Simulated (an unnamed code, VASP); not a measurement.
# Mg3Fe in VASP and in the unnamed code

Contents of INCAR:

```
PREC = Accurate
ENCUT = 600
EDIFF = 1E-6
ISMEAR = -1
SIGMA = 0.05
LREAL = F
LASPH = T
NELM = 150
ALGO = Normal
ISIF = 3
LWAVE = F
LCHARG = F
ISPIN = 2
MAGMOM = 3 0 0 0
LORBIT = 11
LMAXMIX = 4
LDAU = T
LDAUTYPE = 2
LDAUL = 2 -1
LDAUU = 5 0
LDAUJ = 0 0
LDAUPRINT = 1
GGA = PE
IBRION = 2
NSW = 40
EDIFFG = -0.01
```

Contents of KPOINTS:

```
Automatic mesh
0
Gamma
  7 5 4
```

Contents of POSCAR:

```
Mg3Fe
1.0
    2.9333910000      0.0000000000      0.0000000000
    0.0000000000      4.6695680000      0.0000000000
    0.0000000000      0.0000000000      5.1488220000
Fe Mg
1 3
Direct
    0.0000000000      0.0000000000      0.1588130000
    0.0000000000      0.5000000000      0.8578410000
    0.5000000000      0.5000000000      0.3201740000
    0.5000000000      0.0000000000      0.6631730000
```

File input.yaml:

```yaml
crystal:
  lattice:
    - [2.933391, 0.0, 0.0]
    - [0.0, 4.669568, 0.0]
    - [0.0, 0.0, 5.148822]
  atoms:
    - { symbol: Fe, position: [0.0, 0.0, 0.158813], spin: 3.0 }
    - { symbol: Mg, position: [0.0, 0.5, 0.857841] }
    - { symbol: Mg, position: [0.5, 0.5, 0.320174] }
    - { symbol: Mg, position: [0.5, 0.0, 0.663173] }
hamiltonian:
  xc: pbe
  pseudopotentials: { kind: paw }
  hubbard: { sites: [{ species: Fe, l: d, u_eff: 5.0 }] }
magnetization:
  spin_polarized: true
kpoints:
  mp_grid: { grid: [7, 5, 4] }
scf:
  occupations: { method: fermi_dirac, width: 0.05 }
output:
  forces: true
  stress: true
  eigenvalues: true
  write_density: true
  write_potential: true
  elf: true
  volumetric_format: npy
relax:
  f_tol: 0.01
  max_steps: 40
  cell: { stress_tol: 0.05 }
```

The cell comes from a database or a generator and needn't be the stable form of this composition.

Alike in both runs: task relaxation of cell and atoms; functional PBE; k mesh 7 × 5 × 4; occupations fermi-dirac, width 0.05 eV; collinear spin, ferromagnetic start; Hubbard terms Fe d U = 5 eV.

```csv
,VASP,unnamed code
version,VASP 6.6.1,unnamed code
potentials or method,"VASP PAW PBE potentials, release 64 (Fe, Mg)",unnamed-code PAW
plane-wave cutoff (eV),600,420
valence electrons in the cell,14,46
```

VASP gave:

| Quantity | Value |
| --- | --- |
| gap on the k mesh at the Fermi level, each at its own relaxed structure (eV) | none |
| net moment per atom (μB) | 0.75 |
| size of the moment on the site where the two differ most (μB) | 2.99 |
| relaxed volume (Å³/atom) | 20.41 |
| relaxed cell length with the largest relative difference (Å) | 3.142 |
| energy change over the relaxation (meV/atom) | -110 |

Q: What did the unnamed code give for the same quantities?

A: gap on the k mesh at the Fermi level, each at its own relaxed structure (eV): none; net moment per atom (μB): 0.75; size of the moment on the site where the two differ most (μB): 2.94; relaxed volume (Å³/atom): 20.35; relaxed cell length with the largest relative difference (Å): 3.110; energy change over the relaxation (meV/atom): -78.

Site moments also hang on the region over which each program counts them. The programs project onto different local orbitals, so the same U acts differently. A gap of «none» marks a metal or a gap that the smearing closes. The two sets of potentials don't hold the same shells in valence.

Caveats: the volume moved by over 15 %; the U is typed as a test and isn't derived for this compound; the magnetic or orbital state may not be the lowest (unnamed code); the plane-wave basis is chosen anew once the cell has moved, so the energies of steps on either side of that aren't comparable (unnamed code). The state reached can hang on the start; a lower one may exist.

Time and hardware:

- unnamed code: 6.6 min of wall time on 2 threads of an Arm Neoverse V1, started by `dft run input.yaml --threads 2 --pin off --max-ram 5632MiB --backend cpu --events-out ev --progress --plain --runs-dir out`.

Each time is that of a single run on a host shared with other jobs, which can slow it. The unnamed code's time covers its whole relaxation, of 16 steps. The unnamed code was a development build.
